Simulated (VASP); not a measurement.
# How plane-wave cutoff and k-mesh change a VASP run on MnS

Aim: find how far the plane-wave cutoff and k-mesh must be pushed for MnS, and what that costs. The atoms are off their equilibrium sites, so that forces can be compared too. The series runs use PBE. The plane-wave cutoff tried: ENCUT = 160; ENCUT = 200; ENCUT = 240; ENCUT = 270; ENCUT = 310; ENCUT = 350; ENCUT = 430; ENCUT = 540. The k-mesh tried: 2 2 2; 3 3 3; 4 4 4; 5 5 5; 6 6 6; 9 9 9; 11 11 11; 14 14 14. The atoms of the start are displaced at random from the sites of a Fm-3m cell.

Program: VASP 6.6.1. Level of theory: PBE, spin-polarised from a ferromagnetic start (one magnetic atom a cell); plane waves and PAW (Mn_pv, S). Results are calculated unless marked as measured.

The database entry behind the starting cell differs from later determinations by our own check (an axis about 0.2 % short against later determinations), so it need not match the best structure at ambient conditions.

## 1. The starting structure

Symmetry: Cm, No. 8, monoclinic system. That holds within 0.01 Å; VASP, at its tighter tolerance, finds 1 operation. The conventional cell has a = 5.209 Å, b = 5.209 Å, c = 3.683 Å, α = 90.00°, β = 135.00°, γ = 90.00°. Nearest to Mn lie 6 S at 2.57 to 2.64 Å. Nearest to S lie 6 Mn at 2.57 to 2.64 Å. Farther neighbours and most contacts between anions are not listed. That group holds within 0.01 Å; judged at 0.001 Å it is P1 (No. 1).

Structure file:

```cif
data_structure
_symmetry_space_group_name_H-M 'P 1'
_symmetry_Int_Tables_number 1
_cell_length_a 3.6833
_cell_length_b 3.6833
_cell_length_c 3.6833
_cell_angle_alpha 60.000
_cell_angle_beta 60.000
_cell_angle_gamma 60.000
_cell_volume 35.33
loop_
_atom_site_label
_atom_site_type_symbol
_atom_site_fract_x
_atom_site_fract_y
_atom_site_fract_z
_atom_site_occupancy
Mn1 Mn 0.00369 0.00203 0.98863 1
S2 S 0.50638 0.51126 0.48776 1
```

## 2. Plane-wave cutoff: ENCUT = 160

The basis grows with ENCUT, and energy and stress both move with it. PBE, the usual starting point, adds the gradient of the density.

The input, INCAR:

```
SYSTEM = MnS
PREC = Accurate
ENCUT = 160
EDIFF = 1E-06
NELM = 100
ISMEAR = -1
SIGMA = 0.05
LREAL = .FALSE.
ALGO = Normal
GGA = PE
NBANDS = 16
ISPIN = 2
MAGMOM = 4 0
LMAXMIX = 4
LORBIT = 11
LWAVE = .FALSE.
LCHARG = .FALSE.
KPAR = 2
ISIF = 2
```

The input, POSCAR:

```
MnS
1.0
    0.0000000000      2.6045000000      2.6045000000
    2.6045000000      0.0000000000      2.6045000000
    2.6045000000      2.6045000000      0.0000000000
Mn S
1 1
Direct
    0.0036870000      0.0020330000     -0.0113660000
    0.5063840000      0.5112610000      0.4877610000
```

The input, KPOINTS:

```
Automatic mesh
0
Gamma
7 7 7
0 0 0
```

Potentials, in the order of the species: Mn_pv and S (PBE family, release 64).

The run is started by

```sh
$ mpirun -np 2 vasp_std
```

Log:

```text
[banner, memory and clock lines left out]
running    2 mpi-ranks, on    1 nodes
 distrk:  each k-point on    1 cores,    2 groups
 distr:  one band on    1 cores,    1 groups

 POSCAR found type information on POSCAR MnS
 POSCAR found :  2 types and       2 ions
 LDA part: xc-table for (Slater+PW92), standard interpolation
 POSCAR, INCAR and KPOINTS ok, starting setup
 FFT: planning ... GRIDC
 FFT: planning ... GRID_SOFT
 FFT: planning ... GRID
 WAVECAR not read
 entering main loop
       N       E                     dE             d eps       ncg     rms          rms(c)
DAV:   1     0.454211407301E+02    0.45421E+02   -0.64075E+03 13832   0.489E+02
DAV:   2    -0.942054363830E+01   -0.54842E+02   -0.52929E+02 13968   0.161E+02
DAV:   3    -0.101873564137E+02   -0.76681E+00   -0.76601E+00 12024   0.193E+01
DAV:   4    -0.101902695864E+02   -0.29132E-02   -0.29131E-02 13456   0.124E+00
DAV:   5    -0.101902879182E+02   -0.18332E-04   -0.18332E-04 11888   0.934E-02    0.244E+01
DAV:   6    -0.652437156773E+01    0.36659E+01   -0.22106E+01 11048   0.417E+01    0.131E+01
DAV:   7    -0.650915613455E+01    0.15215E-01   -0.26911E+00 11040   0.175E+01    0.932E+00
DAV:   8    -0.644948231649E+01    0.59674E-01   -0.62728E-01 11056   0.748E+00    0.401E+00
DAV:   9    -0.652045080037E+01   -0.70968E-01   -0.50952E-02 11704   0.176E+00    0.155E+00
DAV:  10    -0.652992813253E+01   -0.94773E-02   -0.75873E-03 11504   0.737E-01    0.746E-01
DAV:  11    -0.652882020662E+01    0.11079E-02   -0.37445E-03 11600   0.695E-01    0.132E-01
DAV:  12    -0.652896071140E+01   -0.14050E-03   -0.66625E-04 11424   0.232E-01    0.526E-02
DAV:  13    -0.652898416723E+01   -0.23456E-04   -0.22854E-05 12312   0.326E-02    0.313E-02
DAV:  14    -0.652899499378E+01   -0.10827E-04   -0.30029E-05 11888   0.459E-02    0.259E-02
DAV:  15    -0.652899487489E+01    0.11889E-06   -0.39527E-06 11512   0.178E-02
   1 F= -.65289949E+01 E0= -.65251019E+01  d E =-.778590E-02  mag=     4.6055
```

It took 6 s on 2 MPI ranks of Intel Xeon 6975P-C (Granite Rapids), shared host; peak memory 0.24 GiB; 11 s of CPU time.

The logs omit lines about the potential files and the build; timing stands in the text.

From OUTCAR (step 2):

```text
ion  position               nearest neighbor table
   1  0.004  0.002  0.989-   2 2.57   2 2.58   2 2.60   2 2.61   2 2.63   2 2.64
   2  0.506  0.511  0.488-   1 2.57   1 2.58   1 2.60   1 2.61   1 2.63   1 2.64

  LATTYP: Found a face centered cubic cell.
 ALAT       =     5.2090000000

 Subroutine GETGRP returns: Found  1 space group operations
 (whereof  1 operations were pure point group operations)

The static configuration has the point symmetry C_1 .

 Found    172 irreducible k-points:

   k-points           NKPTS =    172   k-points in BZ     NKDIM =    172   number of bands    NBANDS=     16

   dimension x,y,z NGX =    16 NGY =   16 NGZ =   16
   dimension x,y,z NGXF=    32 NGYF=   32 NGZF=   32

   ENCUT  =  160.0 eV  11.76 Ry    3.43 a.u.   3.80  3.80  3.80*2*pi/ulx,y,z

   NELECT =      19.0000    total number of electrons

 k-points in reciprocal lattice and weights: Automatic mesh
   0.00000000  0.00000000  0.00000000       0.003
   0.14285714  0.00000000  0.00000000       0.006
   0.00000000  0.14285714  0.00000000       0.006
   0.00000000  0.00000000  0.14285714       0.006
   0.14285714  0.14285714  0.14285714       0.006
   0.28571429  0.00000000  0.00000000       0.006
   0.00000000  0.28571429  0.00000000       0.006
   0.00000000  0.00000000  0.28571429       0.006
   0.28571429  0.28571429  0.28571429       0.006
[...]
0.28571429  0.42857143 -0.28571429       0.006
   0.42857143 -0.28571429  0.14285714       0.006

 average (electrostatic) potential at core
       1 -71.6741       2 -86.0412

 E-fermi :   5.9836

 spin component 1
 k-point     1 :       0.0000    0.0000    0.0000
  band No.  band energies     occupation
    ...
      8       2.2979      1.00000
      9       2.3014      1.00000
     10       4.6532      1.00000
     11       4.6541      1.00000
     12       4.6561      1.00000
     13       8.1984      0.00000
     14      15.4241      0.00000
     15      15.4304      0.00000
     16      15.4355      0.00000

 k-point     2 :       0.1429    0.0000    0.0000
  band No.  band energies     occupation
    ...
      8       2.4544      1.00000
      9       2.4545      1.00000
     10       3.8611      1.00000
     11       5.0305      1.00000
     12       5.0352      1.00000
     13       9.3437      0.00000
     14      14.0761      0.00000
     15      15.1964      0.00000
     16      15.1998      0.00000

 k-point     3 :       0.0000    0.1429    0.0000
  band No.  band energies     occupation
    ...
      8       2.4551      1.00000
      9       2.4555      1.00000
     10       3.8630      1.00000
     11       5.0315      1.00000
     12       5.0332      1.00000
     13       9.3445      0.00000
     14      14.0731      0.00000
     15      15.1957      0.00000
     16      15.2025      0.00000

 k-point     4 :       0.0000    0.0000    0.1429
  band No.  band energies     occupation
    ...
      8       2.4542      1.00000
      9       2.4545      1.00000
     10       3.8610      1.00000
     11       5.0304      1.00000
     12       5.0354      1.00000
     13       9.3436      0.00000
     14      14.0763      0.00000
     15      15.1970      0.00000
     16      15.1990      0.00000

 k-point     5 :       0.1429    0.1429    0.1429
  band No.  band energies     occupation
    ...
      8       2.4554      1.00000
      9       2.4558      1.00000
     10       3.8639      1.00000
     11       5.0313      1.00000
     12       5.0330      1.00000
     13       9.3449      0.00000
     14      14.0717      0.00000
     15      15.1968      0.00000
     16      15.2023      0.00000

 k-point     6 :       0.2857    0.0000    0.0000
  band No.  band energies     occupation
    ...
      8       2.8561      1.00000
      9       2.8564      1.00000
     10       3.4199      1.00000
     11       5.8368      0.94954
     12       5.8398      0.94659
     13      10.1556      0.00000
     14      13.6459      0.00000
     15      13.6484      0.00000
     16      13.7664      0.00000

  Total      -71.4028838    -71.4147893    -71.3895143      0.0014242     -0.0002518     -0.0007016
  in kB    -3237.6004666  -3238.1402927  -3236.9942549      0.0645757     -0.0114181     -0.0318121
  external PRESSURE =   -3237.5783381 kB  Pullay stress =       0.0000000 kB

  energy-cutoff  :      160.00
  volume of cell :       35.33
      direct lattice vectors                 reciprocal lattice vectors
     0.000000000  2.604500000  2.604500000    -0.191975427  0.191975427  0.191975427
     2.604500000  0.000000000  2.604500000     0.191975427 -0.191975427  0.191975427
     2.604500000  2.604500000  0.000000000     0.191975427  0.191975427 -0.191975427

 POSITION                                       TOTAL-FORCE (eV/Angst)
 -----------------------------------------------------------------------------------
      2.58019      2.58450      0.01490         0.014536      0.002885      0.020207
      2.60195      2.58925      2.65046        -0.014536     -0.002885     -0.020207
 -----------------------------------------------------------------------------------
    total drift:                                0.001575      0.000393      0.001637

  FREE ENERGIE OF THE ION-ELECTRON SYSTEM (eV)
  ---------------------------------------------------
  free  energy   TOTEN  =        -6.5289948749 eV

  energy  without entropy=       -6.5212089714  energy(sigma->0) =       -6.52510192

 total charge
# of ion       s       p       d       tot
------------------------------------------
    1        0.208   6.361   5.297  11.866
    2        1.362   2.526   0.000   3.889
--------------------------------------------------
tot          1.570   8.887   5.297  15.754

 magnetization (x)
# of ion       s       p       d       tot
------------------------------------------
    1        0.051   0.032   4.191   4.274
    2        0.026   0.118   0.000   0.144
--------------------------------------------------
tot          0.077   0.149   4.191   4.418

[... 6 further parts left out ...]
```

The cell holds one magnetic atom, so no antiferromagnetic order fits into it. The k-mesh is coarse for a metal. LASPH is off, so gradient terms of the non-spherical density inside the spheres are left out; for open d or f shells this can shift gaps and moments.

Numbers from this step:

```
SCF cycles                                        : 15
electrons                                         : 19
bands                                             : 16
irreducible k-points                              : 172
symmetry operations                               : 1
free energy (TOTEN)                               : -6.529 eV
energy at zero smearing                           : -6.525 eV
Fermi energy                                      : 5.984 eV
pressure                                          : -323.8 GPa
moment of the cell, from the last line of the log : 4.606 μB
metallic                                          : yes
```

Spin moment in the PAW sphere by atom:

```tsv
atom	spin moment in the PAW sphere (μB)
Mn1	4.27
S2	0.14
```

The series starts at -3.2626 eV an atom and -323.76 GPa, after 15 cycles in 6 s.

## 3. Plane-wave cutoff: ENCUT = 200

INCAR: that of step 2 with these lines changed.

```diff
@@ -2,3 +2,3 @@
 PREC = Accurate
-ENCUT = 160
+ENCUT = 200
 EDIFF = 1E-06
```

POSCAR is that of step 2.

KPOINTS is that of step 2.

The run is started by

```sh
$ mpirun -np 2 vasp_std
```

Log:

```text
[... set-up lines as in an earlier step ...]
 entering main loop
       N       E                     dE             d eps       ncg     rms          rms(c)
DAV:   1     0.650331305838E+02    0.65033E+02   -0.69202E+03 12600   0.618E+02
DAV:   2    -0.126273906425E+02   -0.77661E+02   -0.74460E+02 13512   0.202E+02
DAV:   3    -0.144415812607E+02   -0.18142E+01   -0.18107E+01 12224   0.335E+01
DAV:   4    -0.144531399542E+02   -0.11559E-01   -0.11558E-01 13520   0.271E+00
[...]
DAV:  13    -0.129887752336E+02   -0.61312E-05   -0.91670E-06 11584   0.315E-02    0.436E-02
DAV:  14    -0.129887847135E+02   -0.94799E-05   -0.70856E-06 11664   0.266E-02    0.843E-03
DAV:  15    -0.129887851294E+02   -0.41591E-06   -0.86583E-07  9160   0.639E-03
   1 F= -.12988785E+02 E0= -.12985786E+02  d E =-.599779E-02  mag=     4.6917
```

It took 12 s on 2 MPI ranks; peak memory 0.27 GiB; 22 s of CPU time.

Parts of OUTCAR (step 3):

```text
  Total      -18.0511622    -18.0620579    -18.0402312     -0.0016894      0.0013092      0.0016178
  in kB     -818.4886652   -818.9827063   -817.9930231     -0.0766009      0.0593643      0.0733543
  external PRESSURE =    -818.4881315 kB  Pullay stress =       0.0000000 kB

 POSITION                                       TOTAL-FORCE (eV/Angst)
 -----------------------------------------------------------------------------------
      2.58019      2.58450      0.01490         0.043173      0.010779      0.057825
      2.60195      2.58925      2.65046        -0.043173     -0.010779     -0.057825
 -----------------------------------------------------------------------------------
    total drift:                                0.003616      0.003341     -0.003689

  FREE ENERGIE OF THE ION-ELECTRON SYSTEM (eV)
  ---------------------------------------------------
  free  energy   TOTEN  =       -12.9887851294 eV

  energy  without entropy=      -12.9827873407  energy(sigma->0) =      -12.98578624

 magnetization (x)
# of ion       s       p       d       tot
------------------------------------------
    1        0.049   0.039   4.214   4.302
    2        0.028   0.092   0.000   0.119
--------------------------------------------------
tot          0.077   0.131   4.214   4.422

[... 1 part as in an earlier step ...]

[... 2 further parts left out ...]
[key lines of the parts left out:]
E-fermi :   6.5021
```

Against the run before the energy moves by -3230.34 meV an atom and the pressure by +241.91 GPa, after 15 cycles in 12 s.

## 4. Plane-wave cutoff: ENCUT = 240

INCAR: that of step 3 with these lines changed.

```diff
@@ -2,3 +2,3 @@
 PREC = Accurate
-ENCUT = 200
+ENCUT = 240
 EDIFF = 1E-06
```

POSCAR is that of step 3.

KPOINTS is that of step 3.

The run is started by

```sh
$ mpirun -np 2 vasp_std
```

Log:

```text
[... set-up lines as in an earlier step ...]
 entering main loop
       N       E                     dE             d eps       ncg     rms          rms(c)
DAV:   1     0.830987210225E+02    0.83099E+02   -0.73848E+03 11976   0.721E+02
DAV:   2    -0.121905437419E+02   -0.95289E+02   -0.90926E+02 13288   0.231E+02
DAV:   3    -0.150982010371E+02   -0.29077E+01   -0.28990E+01 12536   0.452E+01
DAV:   4    -0.151228429855E+02   -0.24642E-01   -0.24634E-01 13336   0.420E+00
[...]
DAV:  13    -0.139474579611E+02   -0.72365E-05   -0.52198E-06 11400   0.265E-02    0.487E-02
DAV:  14    -0.139474671256E+02   -0.91644E-05   -0.72238E-06 11600   0.239E-02    0.852E-03
DAV:  15    -0.139474674785E+02   -0.35290E-06   -0.38448E-07  7168   0.546E-03
   1 F= -.13947467E+02 E0= -.13944516E+02  d E =-.590219E-02  mag=     4.6851
```

Run time: 14 s. Hardware: 2 MPI ranks; peak memory 0.3 GiB; 28 s of CPU time.

OUTCAR, selected parts (step 4):

```text
  Total       -4.3532095     -4.3628675     -4.3420908     -0.0004011      0.0001862     -0.0001760
  in kB     -197.3863279   -197.8242491   -196.8821765     -0.0181870      0.0084432     -0.0079788
  external PRESSURE =    -197.3642511 kB  Pullay stress =       0.0000000 kB

 POSITION                                       TOTAL-FORCE (eV/Angst)
 -----------------------------------------------------------------------------------
      2.58019      2.58450      0.01490         0.056662      0.011571      0.084008
      2.60195      2.58925      2.65046        -0.056662     -0.011571     -0.084008
 -----------------------------------------------------------------------------------
    total drift:                               -0.003028     -0.002299      0.001128

  FREE ENERGIE OF THE ION-ELECTRON SYSTEM (eV)
  ---------------------------------------------------
  free  energy   TOTEN  =       -13.9474674785 eV

  energy  without entropy=      -13.9415652843  energy(sigma->0) =      -13.94451638

 magnetization (x)
# of ion       s       p       d       tot
------------------------------------------
    1        0.051   0.039   4.168   4.258
    2        0.026   0.079   0.000   0.106
--------------------------------------------------
tot          0.077   0.118   4.168   4.364

[... 1 part as in an earlier step ...]

[... 2 further parts left out ...]
[key lines of the parts left out:]
E-fermi :   6.6585
```

Against the run before the energy moves by -479.37 meV an atom and the pressure by +62.11 GPa, after 15 cycles in 14 s.

## 5. Plane-wave cutoff: ENCUT = 270

INCAR: that of step 4 with these lines changed.

```diff
@@ -2,3 +2,3 @@
 PREC = Accurate
-ENCUT = 240
+ENCUT = 270
 EDIFF = 1E-06
```

POSCAR is that of step 4.

KPOINTS is that of step 4.

The run is started by

```sh
$ mpirun -np 2 vasp_std
```

Log:

```text
[... set-up lines as in an earlier step ...]
 entering main loop
       N       E                     dE             d eps       ncg     rms          rms(c)
DAV:   1     0.930055283353E+02    0.93006E+02   -0.77496E+03 11656   0.792E+02
DAV:   2    -0.116513687397E+02   -0.10466E+03   -0.10006E+03 13216   0.248E+02
DAV:   3    -0.151559575451E+02   -0.35046E+01   -0.34948E+01 12760   0.515E+01
DAV:   4    -0.151896646130E+02   -0.33707E-01   -0.33704E-01 13328   0.509E+00
[...]
DAV:  13    -0.140537580803E+02   -0.73536E-05   -0.40930E-06 11488   0.218E-02    0.483E-02
DAV:  14    -0.140537660882E+02   -0.80079E-05   -0.75767E-06 11672   0.239E-02    0.914E-03
DAV:  15    -0.140537665180E+02   -0.42978E-06   -0.39135E-07  7264   0.632E-03
   1 F= -.14053767E+02 E0= -.14050946E+02  d E =-.564050E-02  mag=     4.6926
```

It took 15 s on 2 MPI ranks; peak memory 0.31 GiB; 29 s of CPU time.

From OUTCAR (step 5):

```text
  Total       -1.5307978     -1.5408973     -1.5191974     -0.0004229      0.0001504     -0.0003206
  in kB      -69.4105264    -69.8684621    -68.8845323     -0.0191743      0.0068184     -0.0145360
  external PRESSURE =     -69.3878403 kB  Pullay stress =       0.0000000 kB

 POSITION                                       TOTAL-FORCE (eV/Angst)
 -----------------------------------------------------------------------------------
      2.58019      2.58450      0.01490         0.055638      0.011345      0.082568
      2.60195      2.58925      2.65046        -0.055638     -0.011345     -0.082568
 -----------------------------------------------------------------------------------
    total drift:                               -0.003027     -0.002293      0.001112

  FREE ENERGIE OF THE ION-ELECTRON SYSTEM (eV)
  ---------------------------------------------------
  free  energy   TOTEN  =       -14.0537665180 eV

  energy  without entropy=      -14.0481260198  energy(sigma->0) =      -14.05094627

 magnetization (x)
# of ion       s       p       d       tot
------------------------------------------
    1        0.051   0.039   4.160   4.250
    2        0.026   0.076   0.000   0.102
--------------------------------------------------
tot          0.077   0.115   4.160   4.352

[... 1 part as in an earlier step ...]

[... 2 further parts left out ...]
[key lines of the parts left out:]
E-fermi :   6.6878
```

Against the run before the energy moves by -53.21 meV an atom and the pressure by +12.80 GPa, after 15 cycles in 15 s.

(Continued in part 2 of 3.)

[Lines on the potential files, build, host, timing and source positions are cut from VASP's logs without a mark.]

[Logs are printed without paths, hosts, clocks, repeated set-up lines and the standing remarks that a program may print on its own settings, such as how far it seeks lower states.]

[Hosts, paths, dates, database ids (printed as entryN), source tags and the programs' standing remarks are cut or masked in the printed files.]

[A measured line is paired with the nearest computed mode of its activity, which favours agreement.]

[In band tables of VASP the shares of atoms and orbitals are scaled to a sum of 1 inside the atoms' spheres.]
